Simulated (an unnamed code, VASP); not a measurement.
**Cross-check of Al32O49 (start site: O_i (8-fold void)) between VASP and the unnamed code**

One calculation is typed for both programs; each brings its own data sets. How far apart do they land? The cell is taken from a series of runs on this material, whose earlier steps may have relaxed, scaled, displaced or heated it; both programs get it as it stands.

Program: the unnamed code. Level of theory: plane waves, with VASP 6.6.1 beside it; HSE06. Results are calculated unless marked as measured.

**1. Set-up**

The cell holds 81 atoms: 32 Al and 49 O. Cell: a = 10.278 Å, b = 10.278 Å, c = 10.278 Å, α = 55.3°, β = 55.3°, γ = 55.3°. It derives from Al2O3 (Al2O3 (R-3c)). Nearest the centre at fractional (0.495, 0.496, 0.009): O81 at 0.98 Å, Al6 at 1.63 Å, Al27 at 1.75 Å, O52 at 2.00 Å, O48 at 2.03 Å, O75 at 2.08 Å, O38 at 2.22 Å, O67 at 2.28 Å. The cell carries charge −2.

As a file:

```cif
data_structure
_symmetry_space_group_name_H-M 'P 1'
_symmetry_Int_Tables_number 1
_cell_length_a 10.2781
_cell_length_b 10.2781
_cell_length_c 10.2781
_cell_angle_alpha 55.345
_cell_angle_beta 55.345
_cell_angle_gamma 55.345
_cell_volume 684.72
loop_
_atom_site_label
_atom_site_type_symbol
_atom_site_fract_x
_atom_site_fract_y
_atom_site_fract_z
_atom_site_occupancy
Al1 Al 0.31638 0.33217 0.31079 1
Al2 Al 0.43719 0.41951 0.43159 1
Al3 Al 0.07414 0.07609 0.07045 1
Al4 Al 0.17031 0.17990 0.17747 1
Al5 Al 0.32670 0.32800 0.82823 1
Al6 Al 0.43805 0.42276 0.95118 1
Al7 Al 0.07403 0.07461 0.57386 1
Al8 Al 0.18262 0.17749 0.66803 1
Al9 Al 0.32411 0.82534 0.32176 1
Al10 Al 0.42622 0.92633 0.42387 1
Al11 Al 0.06409 0.57271 0.06979 1
Al12 Al 0.16673 0.67893 0.17203 1
Al13 Al 0.32298 0.82680 0.82370 1
Al14 Al 0.42510 0.92391 0.92960 1
Al15 Al 0.07994 0.57417 0.56536 1
Al16 Al 0.17412 0.67705 0.67394 1
Al17 Al 0.79681 0.32891 0.30994 1
Al18 Al 0.91975 0.42367 0.42127 1
Al19 Al 0.57921 0.07336 0.07311 1
Al20 Al 0.66922 0.19610 0.18095 1
Al21 Al 0.83076 0.32085 0.81718 1
Al22 Al 0.93078 0.43082 0.91722 1
Al23 Al 0.57594 0.07274 0.58124 1
Al24 Al 0.67817 0.17895 0.68389 1
Al25 Al 0.81837 0.82776 0.32286 1
Al26 Al 0.92427 0.92486 0.42500 1
Al27 Al 0.56703 0.55558 0.07875 1
Al28 Al 0.67485 0.67831 0.16877 1
Al29 Al 0.82306 0.82352 0.82262 1
Al30 Al 0.92536 0.92814 0.92491 1
Al31 Al 0.57050 0.57175 0.57768 1
Al32 Al 0.67753 0.67558 0.67382 1
O33 O 0.22008 0.02845 0.37481 1
O34 O 0.47182 0.12381 0.27835 1
O35 O 0.02129 0.37337 0.22515 1
O36 O 0.37308 0.22428 0.03456 1
O37 O 0.12561 0.27927 0.46871 1
O38 O 0.24035 0.48305 0.12823 1
O39 O 0.22325 0.03156 0.87039 1
O40 O 0.46745 0.12140 0.78898 1
O41 O 0.03347 0.37583 0.71450 1
O42 O 0.38253 0.22482 0.51947 1
O43 O 0.12711 0.27752 0.96997 1
O44 O 0.27926 0.47239 0.62236 1
O45 O 0.22850 0.52685 0.36544 1
O46 O 0.46962 0.62786 0.27616 1
O47 O 0.02652 0.87708 0.21926 1
O48 O 0.36849 0.72784 0.02752 1
O49 O 0.12648 0.77896 0.46622 1
O50 O 0.27401 0.97392 0.12657 1
O51 O 0.21089 0.53227 0.87189 1
O52 O 0.47071 0.62479 0.78253 1
O53 O 0.02964 0.87584 0.71833 1
O54 O 0.37317 0.72322 0.52789 1
O55 O 0.12257 0.78568 0.96714 1
O56 O 0.28175 0.97271 0.62149 1
O57 O 0.72044 0.02382 0.37949 1
O58 O 0.96544 0.12687 0.27727 1
O59 O 0.62775 0.34838 0.25618 1
O60 O 0.87879 0.22411 0.02052 1
O61 O 0.61975 0.26861 0.50762 1
O62 O 0.80554 0.49267 0.09846 1
O63 O 0.72392 0.02146 0.87550 1
O64 O 0.98036 0.12236 0.77434 1
O65 O 0.52282 0.37829 0.72667 1
O66 O 0.87608 0.21940 0.53708 1
O67 O 0.64953 0.25900 0.94240 1
O68 O 0.77800 0.47414 0.62086 1
O69 O 0.71341 0.52739 0.37489 1
O70 O 0.95899 0.63027 0.28053 1
O71 O 0.52727 0.87584 0.22071 1
O72 O 0.87248 0.73019 0.02406 1
O73 O 0.62141 0.77774 0.47396 1
O74 O 0.77796 0.97140 0.12501 1
O75 O 0.72746 0.52755 0.86919 1
O76 O 0.97363 0.62930 0.76762 1
O77 O 0.52872 0.87459 0.72145 1
O78 O 0.87759 0.72010 0.52472 1
O79 O 0.62295 0.78027 0.97002 1
O80 O 0.78082 0.96598 0.62542 1
O81 O 0.49180 0.40329 0.12019 1
```

**2. The unnamed code: single point, HSE06**

The unnamed code runs on its PAW soft_1 files.

With cell and atoms fixed, the geometry can't cause a difference; cores, projectors, grids and the points listed under the comparison can.

Input file input.yaml:

```yaml
crystal:
  checkpoint: "../qm2.hrelax.run"
  host: checkpoint
total_charge: -2
basis:
  ecutwfc: 420
  xc_grid: 2
hamiltonian:
  xc: hse06
  pseudopotentials: { kind: paw, paw: { folder: soft_1 } }
kpoints:
  mp_grid: { grid: [1, 1, 1], shift: [0.25, 0.25, 0.25] }
scf:
  occupations: { method: fermi_dirac, width: 0.01 }
  max_iter: 60
output:
  forces: true
  charged_corrections:
    epsilon: [3.29, 3.29, 3.26]
    static_epsilon: [9.66, 9.66, 11.75]
    defect_position: [0.494761, 0.495964, 0.009276]
  eigenvalues: true
  eigenstates: { localisation: true }
  populations: true
checkpoint:
  read: "../qm2.hrelax.run"
  write: "../qm2.hybq.run"
  compress: false
  write_wavefunctions: false
  write_every: 100000
```

Run with:

```console
$ dft run input.yaml --threads 8 --pin off --max-ram 18841MiB --backend cpu --events-out ev --progress --plain --runs-dir out
```

Numbers of over 12 decimals in the logs are rounded to 6 here.

Log:

```text
Warning: kpoints.mp_grid.shift: disabling space-group detection — at a shift other than 0 and half a step a hybrid functional's run that is held to the crystal's symmetry can end above its lowest state, and by default nothing tells of it, so the full k-mesh is solved, and no spatial operation symmetrises the density, except that the density of a phonon batch's undisplaced supercell is averaged over the supercell's ow [...]
Warning: checkpoint.read: where the exact-exchange loop starts from the saved orbitals it accepts no state on its first cycle, because this run fills its levels by another recipe than the state's run did (scf.occupations, or the total moment that magnetization.spin_locking.lock_magnetization: hard holds), or the state does not say by which it was filled: a small first step does not show that the loop stands at its own fixed point
crystal.checkpoint: the structure is that of <dir>, a `relax` run, at its step 3: its result, under hse06 at a charge of -2 e; 81 atoms read, 0 with a starting moment; crystal.structure_sha256 for this input is
exact exchange: scf.exx.singularity resolves to wigner_seitz, which cuts the screened interaction at the faces of the exchange supercell's Wigner-Seitz cell, so that each pair interacts once, at the shortest of its separations (the periodic images that this leaves out come, for a point-like exchange hole, to about 0.017 eV on a filled level). The cut falls within the interaction's reach, and what an exchange supercel [...]
Engine: dft, aarch64-unknown-linux-gnu
Pseudopotentials: kind: paw
Pseudopotential: Al, paw, valence charge 3, recommended cutoff 420 eV (normal), soft_1/Al.paw
Pseudopotential: O, paw, valence charge 6, recommended cutoff 420 eV (normal), soft_1/O.paw
Functional definition: HSE06
  parameter a = 0.25
  parameter omega = 0.11/bohr
  exchange = pbe_x - a*pbe_x_sr(omega) + a*exact_x_sr(omega)
  correlation = pbe_c
Crystal: 81 atoms, lattice volume = 684.717 Å³
Basis set: ecut = 420 eV, 13355 PW (Γ), exchange–correlation on 144×144×144 points (8 copies of the dense FFT grid, shifted against one another)
Bands: 277, of which v1, the nominal top of the filled ones, is band 196 counted from 1 (195 counted from 0)
Symmetry: 1 space group operations
k-points: 1
Non-local potential: Al, projectors of the file, l = 0: 2, l = 1: 2, l = 2: 1
Non-local potential: O, projectors of the file, l = 0: 2, l = 1: 2, l = 2: 1
PAW form: soft (Blöchl's): semilocal exchange-correlation on the pseudo side does not see the compensation charge
PAW frozen core: Al, regenerated for the run's functional, and the local potential with it (the file was generated under x = pbe(κ = 0.804, μ = 0.219515), c = pbe(β = 0.066725))
PAW frozen core: O, regenerated for the run's functional, and the local potential with it (the file was generated under x = pbe(κ = 0.804, μ = 0.219515), c = pbe(β = 0.066725))
PAW one-centre angular grid: Al, 110 points (default); XC on 64 Gauss nodes
PAW one-centre angular grid: O, 110 points (default); XC on 96 Gauss nodes
Initial density: read from a saved state, or passed on in memory by an earlier SCF of this step, an earlier step, the calling program or the single point that the run made first
Stability of the state it starts from, as read at its close in the unpolarized treatment: not read, because the functional holds exact exchange (a hybrid, or Hartree-Fock), whose exchange loop this test does not read (fock_operator)
Initial wavefunctions: pseudopotential atomic-orbital guess — the wavefunctions supplied were not used: wavefunction packing (Γ-real/complex/spinor) differs
[...]
atom  15  O      0.01992853     0.00103470     0.00116489
  atom  16  O      0.00904382     0.01558009     0.00186621
  atom  17  O     -0.01073449    -0.01830851     0.00037555
  atom  18  O     -0.01169049     0.02104495     0.00045854
  atom  19  O      0.00876892    -0.01912781     0.00218509
  atom  20  O     -0.02555309    -0.00058570    -0.00131386
  atom  21  Al    -0.00809512    -0.00509244     0.01259987
  atom  22  Al    -0.00054685    -0.00932078    -0.01299480
  atom  23  Al    -0.00407506    -0.00415802     0.00699398
  atom  24  Al    -0.00632045    -0.00077023    -0.01117894
  atom  25  O      0.02460456     0.00166571    -0.00097379
  atom  26  O      0.01274482     0.00238041    -0.00020855
  atom  27  O     -0.01213550    -0.01703635     0.00086957
  atom  28  O     -0.01133460     0.01766935     0.00134450
  atom  29  O      0.01110729    -0.01567899    -0.00410215
  atom  30  O     -0.01976521    -0.00245862    -0.00185819
  atom  31  Al    -0.00293815     0.00079504     0.00117048
  atom  32  Al    -0.00098143     0.00102194    -0.00436496
  atom  33  Al    -0.00097682    -0.00149291     0.01355702
  atom  34  Al    -0.00438920    -0.00211435    -0.00252397
  atom  35  O      0.02707126    -0.00403306     0.00707982
  atom  36  O      0.01253208     0.01018785     0.00044076
  atom  37  O     -0.01034927    -0.01915883    -0.00012131
  atom  38  O     -0.00617824     0.02197095     0.00020384
[...]
atom  74  Al    -0.00247064     0.00400613    -0.00812128
  atom  75  O      0.01721101     0.00088209     0.00391908
  atom  76  O      0.01183169     0.01964376    -0.00236058
  atom  77  O     -0.00904096    -0.01906422    -0.00014865
  atom  78  O     -0.00943048     0.01753097    -0.00095638
  atom  79  O      0.01172067    -0.01677643    -0.00232688
  atom  80  O     -0.02423520     0.00404550    -0.00433704
  atom  81  O      0.00250653    -0.01065703    -0.00375339
  max |Σ_I F_I| component: 3.51e-5 eV/Å
--- Charged-cell corrections in eV (Makov–Payne, q = -2.000 e, ε = [3.290, 3.290, 3.260] of the electrons, [9.660, 9.660, 11.750] with the ions) ---
  F (periodic)     = -45107.962609  (uncorrected; the corrections below are reported, never added to it)
  E_corr1          = +2.871624  (monopole, q²α_M/2ε̄L, of the cell on which ε is isotropic)
  F Makov-Payne    = n/a  (the rows are of the electrons' constant alone; dft place-levels tells what screens the charge)
  no potential alignment in this run, which stands beside a crystal: run the host's input off dft write-host-input, and read the two finished runs by dft place-levels (neither reads a slab, a wire or a sheet, whose cell leaves a vacuum)
--- Band table (eV) ---
  k-point 0: bands = [... 192 lower, 6.5911, 7.2353, 7.3382, 7.7454, 14.7735, 16.3278, 17.3259, 17.4095, ... 77 higher]
--- Löwdin populations: 81 sites ---
  site symbol       q [e]
     0     Al      1.6961
     1     Al      1.6961
     2     Al      1.6853
     3     Al      1.6854
     4      O      6.8320
     5      O      6.8248
     6      O      6.8369
     7      O      6.8245
     8      O      6.8303
     9      O      6.8454
    10     Al      1.6995
    11     Al      1.6643
    12     Al      1.6870
    13     Al      1.6854
    14      O      6.8303
    15      O      6.8340
    16      O      6.8286
    17      O      6.8225
    18      O      6.8296
    19      O      6.8303
    20     Al      1.6859
    21     Al      1.6859
    22     Al      1.6695
    23     Al      1.6869
[...]
73     Al      1.6853
    74      O      6.8267
    75      O      6.8355
    76      O      6.8309
    77      O      6.8303
    78      O      6.8363
    79      O      6.8386
    80      O      6.8429
  spilling = 0.008227 (of n_electrons = 392.000000)
```

Run time: 2.2 min. Hardware: 8 threads of Arm Neoverse V1, shared host; peak memory 2.4 GiB.

**3. VASP: single point, HSE06**

The same cell, functional, mesh and smearing now go to VASP, with its own data sets.

Lines of VASP's logs that name or quote its potential files are left out.

The run reads the wave functions of an earlier VASP run, which isn't shown here.

Input file INCAR:

```
SYSTEM = Al32O49
PREC = Accurate
ENCUT = 520
EDIFF = 1E-06
NELM = 100
ISMEAR = -1
SIGMA = 0.01
LREAL = Auto
ALGO = Normal
LHFCALC = .TRUE.
AEXX = 0.25
GGA = PE
HFSCREEN = 0.208
LASPH = .TRUE.
NELECT = 392
NBANDS = 252
PRECFOCK = Fast
LORBIT = 11
LWAVE = .FALSE.
LCHARG = .FALSE.
ISIF = 2
ISYM = 0
```

Input file POSCAR:

```
Al32O49
1.0
    4.7733053271      2.7558691155      8.6752450701
   -4.7733053271      2.7558691155      8.6752450701
    0.0000000000     -5.5117382311      8.6752450701
Al O
32 49
Direct
    0.3163835913      0.3321660331      0.3107869558
    0.4371886335      0.4195066302      0.4315894640
    0.0741449671      0.0760933072      0.0704453281
    0.1703079216      0.1799047264      0.1774743353
    0.3267034242      0.3279991015      0.8282293725
    0.4380481749      0.4227622357      0.9511837630
    0.0740319834      0.0746107629      0.5738588288
    0.1826205418      0.1774899827      0.6680344166
    0.3241083870      0.8253373225      0.3217563038
    0.4262248399      0.9263311163      0.4238651375
    0.0640913848      0.5727064314      0.0697939890
    0.1667320467      0.6789329695      0.1720294482
    0.3229831578      0.8268034505      0.8237015059
    0.4251036165      0.9239114317      0.9296019586
    0.0799414701      0.5741706118      0.5653628244
    0.1741169329      0.6770547443      0.6739378194
    0.7968126256      0.3289057794      0.3099383756
    0.9197530046      0.4236729878      0.4212748830
    0.5792138529      0.0733579959      0.0731122396
    0.6692216729      0.1960972567      0.1809457293
    0.8307635042      0.3208450201      0.8171845070
    0.9307820506      0.4308171310      0.9172155027
    0.5759424342      0.0727382983      0.5812408765
    0.6781711082      0.1789498239      0.6838933062
    0.8183703934      0.8277637286      0.3228648420
    0.9242653711      0.9248612596      0.4249980989
    0.5670282984      0.5555825608      0.0787507697
    0.6748548877      0.6783089463      0.1687721466
    0.8230647384      0.8235177463      0.8226230939
    0.9253611463      0.9281385879      0.9249081843
    0.5704961838      0.5717542621      0.5776768925
    0.6775349949      0.6755762807      0.6738211723
    0.2200820264      0.0284465218      0.3748076355
    0.4718179433      0.1238142332      0.2783483148
    0.0212949974      0.3733685863      0.2251533087
    0.3730803780      0.2242773275      0.0345602837
    0.1256122250      0.2792723366      0.4687112662
    0.2403492468      0.4830535210      0.1282297062
    0.2232513328      0.0315644638      0.8703906425
    0.4674511414      0.1213971015      0.7889775929
    0.0334712882      0.3758292120      0.7145027780
    0.3825342001      0.2248182247      0.5194719612
    0.1271149925      0.2775214907      0.9699736735
    0.2792609738      0.4723945213      0.6223611814
    0.2285001827      0.5268479435      0.3654439120
    0.4696219836      0.6278581548      0.2761620445
    0.0265165390      0.8770798818      0.2192559737
    0.3684881645      0.7278441452      0.0275212284
    0.1264790526      0.7789566041      0.4662239958
    0.2740095816      0.9739246114      0.1265731643
    0.2108919806      0.5322708104      0.8718915295
    0.4707071413      0.6247890710      0.7825261548
    0.0296417303      0.8758350980      0.7183290740
    0.3731657270      0.7232232930      0.5278914388
    0.1225657668      0.7856821556      0.9671426357
    0.2817535501      0.9727114301      0.6214919291
    0.7204446413      0.0238170079      0.3794935601
    0.9654425828      0.1268705641      0.2772715060
    0.6277499711      0.3483807962      0.2561821868
    0.8787867915      0.2241126943      0.0205181070
    0.6197496769      0.2686096863      0.5076205390
    0.8055432601      0.4926673268      0.0984564531
    0.7239158325      0.0214649374      0.8754994047
    0.9803582548      0.1223575833      0.7743351769
    0.5228225308      0.3782939486      0.7266692913
    0.8760765167      0.2193972264      0.5370770328
    0.6495261774      0.2590002891      0.9423957396
    0.7780014090      0.4741412764      0.6208587354
    0.7134136004      0.5273943114      0.3748920245
    0.9589944291      0.6302703610      0.2805294959
    0.5272662465      0.8758371978      0.2207069865
    0.8724793220      0.7301941358      0.0240588919
    0.6214067174      0.7777353918      0.4739621327
    0.7779584440      0.9713982560      0.1250101143
    0.7274575970      0.5275543067      0.8691854640
    0.9736345119      0.6293038105      0.7676206412
    0.5287165230      0.8745862186      0.7214516546
    0.8775895553      0.7200983594      0.5247215558
    0.6229537003      0.7802690802      0.9700205274
    0.7808231023      0.9659833139      0.6254187317
    0.4918035009      0.4032854519      0.1201873269
```

Input file KPOINTS:

```
Automatic mesh
0
Gamma
1 1 1
0.25 0.25 0.25
```

Potentials, in the order of the species: Al and O (PBE family, release 64).

Run with:

```console
$ export OMP_NUM_THREADS=4
$ mpirun -np 1 vasp_std
```

Log:

```text
[banner, memory and clock lines left out]
running    1 mpi-ranks, on    1 nodes
[...]
Offloading initialized ...    1 GPUs detected
[...]
LDA part: xc-table for (Slater+PW92), standard interpolation
|                                                                             |
|           W    W    AA    RRRRR   N    N  II  N    N   GGGG   !!!           |
|           W    W   A  A   R    R  NN   N  II  NN   N  G    G  !!!           |
|           W    W  A    A  R    R  N N  N  II  N N  N  G       !!!           |
|           W WW W  AAAAAA  RRRRR   N  N N  II  N  N N  G  GGG   !            |
|           WW  WW  A    A  R   R   N   NN  II  N   NN  G    G                |
|           W    W  A    A  R    R  N    N  II  N    N   GGGG   !!!           |
|                                                                             |
|     Your generating k-point grid is not commensurate with the symmetry      |
|     of the lattice. This can cause slow convergence with respect to         |
|     k-points for HF-type calculations.                                      |
[...]
|      ) and/or shift your grid to Gamma (G) (e.g. required for               |
|        hexagonal, fcc, and fcc-orthorhombic lattices).                      |
|      ) and/or set KBLOWUP = .FALSE.                                         |
|                                                                             |

 found WAVECAR, reading the header
 POSCAR, INCAR and KPOINTS ok, starting setup
[...]
reading WAVECAR
 the WAVECAR file was read successfully
 initial charge from wavefunction
 entering main loop
       N       E                     dE             d eps       ncg     rms          rms(c)
DAV:   1    -0.707530565815E+03   -0.70753E+03   -0.17597E+01   600   0.876E+00    0.383E+01
DAV:   2    -0.707667459504E+03   -0.13689E+00   -0.58828E-01   624   0.166E+00    0.294E+01
DAV:   3    -0.707636920108E+03    0.30539E-01   -0.31327E-02   600   0.369E-01    0.189E+01
DAV:   4    -0.707627847218E+03    0.90729E-02   -0.60232E-03   568   0.161E-01    0.114E+01
[...]
DAV:  10    -0.707623184474E+03    0.89394E-05   -0.50036E-06   552   0.583E-03    0.438E-01
DAV:  11    -0.707623182673E+03    0.18003E-05   -0.17066E-06   392   0.373E-03    0.256E-01
DAV:  12    -0.707623182833E+03   -0.15982E-06   -0.83175E-07   360   0.268E-03
   1 F= -.70762318E+03 E0= -.70762318E+03  d E =-.936552E-11
```

Parts of OUTCAR (step 3):

```text
  FREE ENERGIE OF THE ION-ELECTRON SYSTEM (eV)
  ---------------------------------------------------
  free  energy   TOTEN  =      -707.6231828330 eV

  energy  without entropy=     -707.6231828330  energy(sigma->0) =     -707.62318283
```

The cell is charged against a uniform background.

The run ends at a pressure of 6.04 GPa, with forces up to 0.038 eV/Å.

**4. Differences**

Known differences besides the potentials themselves: exact exchange at q = 0 is treated differently, which shows on coarse meshes; VASP keeps PBE cores, the unnamed code makes them for the functional; the cutoff is 420 eV in the unnamed code and 520 eV in VASP (PREC = Accurate, projectors in real space); VASP takes a coarser grid for exact exchange (PRECFOCK = Fast); VASP's log warns that its k mesh lacks the lattice's symmetry, so the two programs may sample other points. Total energies have different zeros and are not compared.

Compared:

```csv
quantity,unnamed code,VASP,difference
gap on the k mesh (eV),7.028,6.996,+0.033
```

The largest component of a force difference here is 30 meV/Å. A gap on the mesh is an upper bound, since the band edges may lie between its points. VASP's last cycles still show a density residual of 3e-02, so its state may not be settled. The cell carries a charge of -2 e against a uniform background, so its pressure also hangs on how the neutralising background is counted, and in a defect's cell a gap may be the spacing between its levels.

**5. Results**

```yaml
difference_in_gap_on_the_k_mesh_single_point_hse06: 0.033 eV
r_m_s_force_difference_single_point_hse06: 9.4 meV/Å
```

In words: The r.m.s. force difference is 9.4 meV/Å (single point, HSE06), within the 12 meV/Å picked in this series as the mark of a large difference. Such differences can come from data sets, numerical settings and the points named under the comparisons, not from the functional's error against experiment.

[Lines on the potential files, build, host, timing and source positions are cut from VASP's logs without a mark.]

[Logs are printed without paths, hosts, clocks, repeated set-up lines and the standing remarks that a program may print on its own settings, such as how far it seeks lower states.]

[Hosts, paths, dates, database ids (printed as entryN), source tags and the programs' standing remarks are cut or masked in the printed files.]

[VASP runs that did not converge can be left out without a line of their own.]
